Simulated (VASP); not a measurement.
# Cu3Rh (I4/mmm) in VASP: a series of runs

The runs below take Cu3Rh through single point, with PBEsol.

Program: VASP 6.6.1. These are calculated values, not measurements. Logs are shortened: lines on timing, memory, paths and dates and some standing lists are left out, and cuts for length are marked.

### Step 1. The cell of the first run

Symmetry: I4/mmm, No. 139, tetragonal system. The conventional cell has a = 3.699 Å, b = 3.699 Å, c = 7.249 Å, α = 90.00°, β = 90.00°, γ = 90.00°. Within 3.4 Å of Rh (site symmetry 4/mmm) lie 12 Cu at 2.59 to 2.62 Å. Within 3.4 Å of Cu (site symmetry 4/mmm) lie 8 Cu at 2.59 Å and 4 Rh at 2.62 Å. Within 3.4 Å of Cu (site symmetry -4m2) lie 4 Rh at 2.59 Å and 8 Cu at 2.59 to 2.62 Å.

### Step 2. Single point, PBEsol (12.40 Å³/atom)

Contents of INCAR:

```
SYSTEM = Cu3Rh
  PREC = Accurate
  ENCUT = 520
  EDIFF = 1E-6
  ISMEAR = -1
  SIGMA = 0.05
  LREAL = .FALSE.
  LASPH = .TRUE.
  NELM = 100
  ALGO = Fast
  ISIF = 2
  LWAVE = .FALSE.
  LCHARG = .FALSE.
  GGA = PS
  NBANDS = 32
```

Contents of KPOINTS:

```
Automatic mesh
0
G
  10 10 10
  0 0 0
```

Contents of POSCAR:

```
Cu3Rh
1.0
   -1.8495556818      1.8495556818      3.6244739135
    1.8495556818     -1.8495556818      3.6244739135
    1.8495556818      1.8495556818     -3.6244739135
Rh Cu
1 3
Direct
    0.0000000000      0.0000000000      0.0000000000
    0.5000000000      0.5000000000      0.0000000000
    0.2500000000      0.7500000000      0.5000000000
    0.7500000000      0.2500000000      0.5000000000
```

Potentials or basis: VASP PAW PBE potentials, release 64 (Rh_pv, Cu).

The run is started by

```console
> cat potpaw_PBE.64/Rh_pv/POTCAR potpaw_PBE.64/Cu/POTCAR > POTCAR
> mpirun -np 1 vasp_std > vasp.out
```

OUTCAR:

```text
SYSTEM = Cu3Rh
   PREC = Accurate
   ENCUT = 520
   EDIFF = 1E-6
   ISMEAR = -1
   LREAL = .FALSE.
   LASPH = .TRUE.
   NELM = 100
   ISIF = 2
   GGA = PS

 ion  position               nearest neighbor table
   1  0.000  0.000  0.000-   4 2.59   3 2.59   3 2.59   4 2.59   3 2.59   4 2.59   4 2.59   3 2.59
                             2 2.62   2 2.62   2 2.62   2 2.62
   2  0.500  0.500  0.000-   3 2.59   4 2.59   3 2.59   4 2.59   3 2.59   4 2.59   3 2.59   4 2.59
                             1 2.62   1 2.62   1 2.62   1 2.62
   3  0.250  0.750  0.500-   1 2.59   2 2.59   1 2.59   2 2.59   1 2.59   2 2.59   1 2.59   2 2.59
                             4 2.62   4 2.62   4 2.62   4 2.62
   4  0.750  0.250  0.500-   2 2.59   1 2.59   1 2.59   2 2.59   1 2.59   2 2.59   2 2.59   1 2.59
                             3 2.62   3 2.62   3 2.62   3 2.62

  LATTYP: Found a body centered tetragonal cell.
 ALAT       =     3.6991113636
 C/A-ratio  =     1.9596457404

  Lattice vectors:

 A1 = (  -1.8495556818,   1.8495556818,   3.6244739135)
 A2 = (   1.8495556818,  -1.8495556818,   3.6244739135)
 A3 = (   1.8495556818,   1.8495556818,  -3.6244739135)

Analysis of symmetry for initial positions (statically):
=====================================================================
 Subroutine PRICEL returns:
 Original cell was already a primitive cell.

 Routine SETGRP: Setting up the symmetry group for a
 body centered tetragonal supercell.

 Subroutine GETGRP returns: Found 16 space group operations
 (whereof 16 operations were pure point group operations)
 out of a pool of 16 trial point group operations.

The static configuration has the point symmetry D_4h.

Analysis of symmetry for dynamics (positions and initial velocities):
=====================================================================
 Subroutine PRICEL returns:
 Original cell was already a primitive cell.

 Routine SETGRP: Setting up the symmetry group for a
 body centered tetragonal supercell.

 Subroutine GETGRP returns: Found 16 space group operations
 (whereof 16 operations were pure point group operations)
 out of a pool of 16 trial point group operations.

The dynamic configuration has the point symmetry D_4h.

 Subroutine INISYM returns: Found 16 space group operations
 (whereof 16 operations are pure point group operations),
 and found     1 'primitive' translations

----------------------------------------------------------------------------------------

                                     Primitive cell

  volume of cell :      49.5952

  direct lattice vectors                    reciprocal lattice vectors
    -1.849555682  1.849555682  3.624473914     0.000000000  0.270335197  0.137951055
     1.849555682 -1.849555682  3.624473914     0.270335197  0.000000000  0.137951055
     1.849555682  1.849555682 -3.624473914     0.270335197  0.270335197  0.000000000

  length of vectors
     4.469734174  4.469734174  4.469734174     0.303498950  0.303498950  0.382311702

  position of ions in fractional coordinates (direct lattice)
     0.000000000  0.000000000  0.000000000
     0.500000000  0.500000000  0.000000000
     0.250000000  0.750000000  0.500000000
     0.750000000  0.250000000  0.500000000

  ion indices of the primitive-cell ions
   primitive index   ion index
                 1           1
                 2           2
                 3           3
                 4           4

----------------------------------------------------------------------------------------

 KPOINTS: Automatic mesh

Automatic generation of k-mesh.
 Grid dimensions read from file:
 generate k-points for:   10   10   10

 Generating k-lattice:

  Cartesian coordinates                     Fractional coordinates (reciprocal lattice)
     0.000000000  0.027033520  0.013795105     0.100000000  0.000000000  0.000000000
     0.027033520  0.000000000  0.013795105     0.000000000  0.100000000  0.000000000
     0.027033520  0.027033520  0.000000000     0.000000000  0.000000000  0.100000000

  Length of vectors
     0.030349895  0.030349895  0.038231170

  Shift w.r.t. Gamma in fractional coordinates (k-lattice)
     0.000000000  0.000000000  0.000000000

 Subroutine IBZKPT returns following result:
 ===========================================

 Found    102 irreducible k-points:

 Following reciprocal coordinates:
            Coordinates               Weight
  0.000000  0.000000  0.000000      1.000000
  0.100000  0.000000  0.000000      8.000000
  0.200000  0.000000  0.000000      8.000000
  0.300000  0.000000 -0.000000      8.000000
  0.400000  0.000000  0.000000      8.000000
  0.500000 -0.000000  0.000000      4.000000
[... 16 lines left out ...]
  0.300000  0.300000 -0.000000      8.000000
  0.400000  0.300000 -0.000000     16.000000
 [... further k-points ...]
   k-points           NKPTS =    102   k-points in BZ     NKDIM =    102   number of bands    NBANDS=     32
   number of dos      NEDOS =    301   number of ions     NIONS =      4
   total plane-waves  NPLWV =  46656
   dimension x,y,z NGX =    36 NGY =   36 NGZ =   36
   dimension x,y,z NGXF=    72 NGYF=   72 NGZF=   72
   ions per type =               1   3
   NGX,Y,Z   is equivalent  to a cutoff of  13.39, 13.39, 13.39 a.u.
   NGXF,Y,Z  is equivalent  to a cutoff of  26.78, 26.78, 26.78 a.u.
 SYSTEM =  Cu3Rh
   PREC   = accura    normal or accurate (medium, high low for compatibility)
   ISTART =      0    job   : 0-new  1-cont  2-samecut
   ICHARG =      2    charge: 1-file 2-atom 10-const
   ISPIN  =      1    spin polarized calculation?
   LNONCOLLINEAR =      F non collinear calculations
   LSORBIT =      F    spin-orbit coupling
   LASPH  =      T    aspherical Exc in radial PAW
   ENCUT  =  520.0 eV  38.22 Ry    6.18 a.u.   8.31  8.31  8.31*2*pi/ulx,y,z
   NELM   =    100;   NELMIN=  2; NELMDL= -5     # of ELM steps
   EDIFF  = 0.1E-05   stopping-criterion for ELM
   LREAL  =      F    real-space projection
   EDIFFG = 0.1E-04   stopping-criterion for IOM
   NSW    =      0    number of steps for IOM
   IBRION =     -1    ionic relax: 0-MD 1-quasi-New 2-CG
   NFREE  =      0    steps in history (QN), initial steepest desc. (CG)
   ISIF   =      2    stress and relaxation
   ISYM   =      2    0-nonsym 1-usesym 2-fastsym
   POTIM  = 0.5000    time-step for ionic-motion
   TEBEG  =    0.0;   TEEND  =   0.0 temperature during run
   PSTRESS=    0.0 pullay stress
   NELECT =      48.0000    total number of electrons
   NUPDOWN=      -1.0000    fix difference up-down
   EMIN   =  10.00;   EMAX   =-10.00  energy-range for DOS
   EFERMI =   0.00;   METHOD = LEGACY
   ISMEAR =    -1;   SIGMA  =   0.05  broadening in eV -4-tet -1-fermi 0-gaus
   EFERMI_NEDOS =   21; number of points for ismear=-14 and -15
   IALGO  =     68    algorithm
   IMIX   =      4    mixing-type and parameters
     AMIX     =   0.40;   BMIX     =  1.00
     AMIX_MAG =   1.60;   BMIX_MAG =  1.00
  volume/ion in A,a.u.               =      12.40        83.67
  Fermi-wavevector in a.u.,A,eV,Ry     =   1.619355  3.060137 35.678688  2.622310
  Thomas-Fermi vector in A             =   2.713469
   LORBIT       =      0    0 simple, 1 ext, 2 COOP (PROOUT), +10 PAW based schemes
   GGA     = PS    functional components
   LHFCALC =     F    Hartree Fock is set to
   AEXX    =    0.0000 exact exchange contribution
   IVDW    =     0    specifies the selected vdW correction
   LEPSILON=     F    determine dielectric tensor
   LRPA    =     F    only Hartree local field effects (RPA)
 non-spin polarized calculation
 RMM-DIIS sequential band-by-band and
  energy-cutoff  :      520.00
  volume of cell :       49.60
 maximum number of plane-waves:      1354
 NGX is ok and might be reduce to    36
   NGX = 17   NGY = 17   NGZ = 17

 number of electron      47.9999984 magnetization

 Free energy of the ion-electron system (eV)
  ---------------------------------------------------
  ext. energy  EPLUGINS =         0.00000000
  ---------------------------------------------------
  free energy    TOTEN  =       -20.80590702 eV

  energy without entropy =      -20.78212993  energy(sigma->0) =      -20.79401848

 E-fermi :   8.1257     XC(G=0): -13.2106

 val. band max:        8.1211676812   @ k =   0.3000   0.3000   0.2000
 cond. band min:       8.1363032211   @ k =   0.4000   0.2000   0.1000
 fundamental gap:      0.0151355399
 Fermi energy:         8.1256948484

 k-point     1 :       0.0000    0.0000    0.0000
  band No.  band energies     occupation
      1     -37.5784      2.00000
      2     -37.5784      2.00000
      3     -37.4313      2.00000
      4      -0.5084      2.00000
      5       3.3503      2.00000
      6       3.8145      2.00000
[... 24 lines left out ...]
     31      16.9940      0.00000
     32      17.3097      0.00000

 k-point     2 :       0.1000    0.0000    0.0000
  band No.  band energies     occupation
      1     -37.5795      2.00000
      2     -37.5784      2.00000
      3     -37.4314      2.00000
      4      -0.3544      2.00000
      5       3.4173      2.00000
      6       3.8658      2.00000
[... 24 lines left out ...]
     31      17.5884      0.00000
     32      18.3622      0.00000

 k-point     3 :       0.2000    0.0000    0.0000
  band No.  band energies     occupation
      1     -37.5824      2.00000
      2     -37.5783      2.00000
      3     -37.4315      2.00000
      4       0.0971      2.00000
      5       3.6058      2.00000
      6       4.0167      2.00000
[... 24 lines left out ...]
     31      18.1485      0.00000
     32      18.9634      0.00000

 k-point     4 :       0.3000    0.0000   -0.0000
  band No.  band energies     occupation
      1     -37.5860      2.00000
      2     -37.5783      2.00000
      3     -37.4316      2.00000
      4       0.8116      2.00000
      5       3.8751      2.00000
      6       3.9781      2.00000
[... 654 lines left out ...]
     31      17.6347      0.00000
     32      20.3890      0.00000

 k-point    23 :       0.3000    0.3000   -0.0000
  band No.  band energies     occupation
      1     -37.5855      2.00000
      2     -37.5851      2.00000
      3     -37.4315      2.00000
      4       2.1944      2.00000
      5       3.6676      2.00000
      6       3.7272      2.00000
[... 24 lines left out ...]
     31      19.4686      0.00000
     32      21.9907      0.00000

 k-point    24 :       0.4000    0.3000   -0.0000
  band No.  band energies     occupation
      1     -37.5879      2.00000
      2     -37.5850      2.00000
      3     -37.4313      2.00000
      4       2.7073      2.00000
      5       3.3737      2.00000
      6       3.7302      2.00000
[... 24 lines left out ...]
     31      18.3156      0.00000
     32      22.1581      0.00000

 [... further k-points ...]
[... 5 lines left out ...]
  --------------------------------------------------------------------------------------
  -------------------------------------------------------------------------------------
  Total       -1.6534580     -1.6534580     -1.7931268      0.0000000      0.0000000      0.0000000
  in kB      -53.4150883    -53.4150883    -57.9271024      0.0000000      0.0000000      0.0000000
  external PRESSURE =     -54.9190930 kB  Pullay stress =       0.0000000 kB

 VOLUME and BASIS-vectors are now :
 -----------------------------------------------------------------------------
  energy-cutoff  :      520.00
  volume of cell :       49.60
      direct lattice vectors                 reciprocal lattice vectors
    -1.849555682  1.849555682  3.624473914     0.000000000  0.270335197  0.137951055
     1.849555682 -1.849555682  3.624473914     0.270335197  0.000000000  0.137951055
     1.849555682  1.849555682 -3.624473914     0.270335197  0.270335197  0.000000000

 POSITION                                       TOTAL-FORCE (eV/Angst)
 -----------------------------------------------------------------------------------
      0.00000      0.00000      0.00000        -0.000000     -0.000000     -0.000000
      0.00000      0.00000      3.62447        -0.000000     -0.000000     -0.000000
      1.84956      0.00000      1.81224         0.000000     -0.000000     -0.000000
      0.00000      1.84956      1.81224         0.000000      0.000000      0.000000
 -----------------------------------------------------------------------------------
    total drift:                               -0.000000      0.000000      0.000000

  FREE ENERGIE OF THE ION-ELECTRON SYSTEM (eV)
  ---------------------------------------------------
  free  energy   TOTEN  =       -20.8059070244 eV

  energy  without entropy=      -20.7821299316  energy(sigma->0) =      -20.79401848
```

It took 8.5 min on 1 thread of Intel Xeon 8259CL, shared host; peak memory 0.3 GiB.

What came out:

- Free energy: -20.8059 eV
- Pressure: -5.5 GPa
- Band gap on the k mesh: zero (bands 24 and 25 overlap by 0.28 eV)

Caveat: the cell stands under tension; the PAW data sets were made with another functional, which shifts forces and pressure a little.

(Continued in part 2 of 2.)
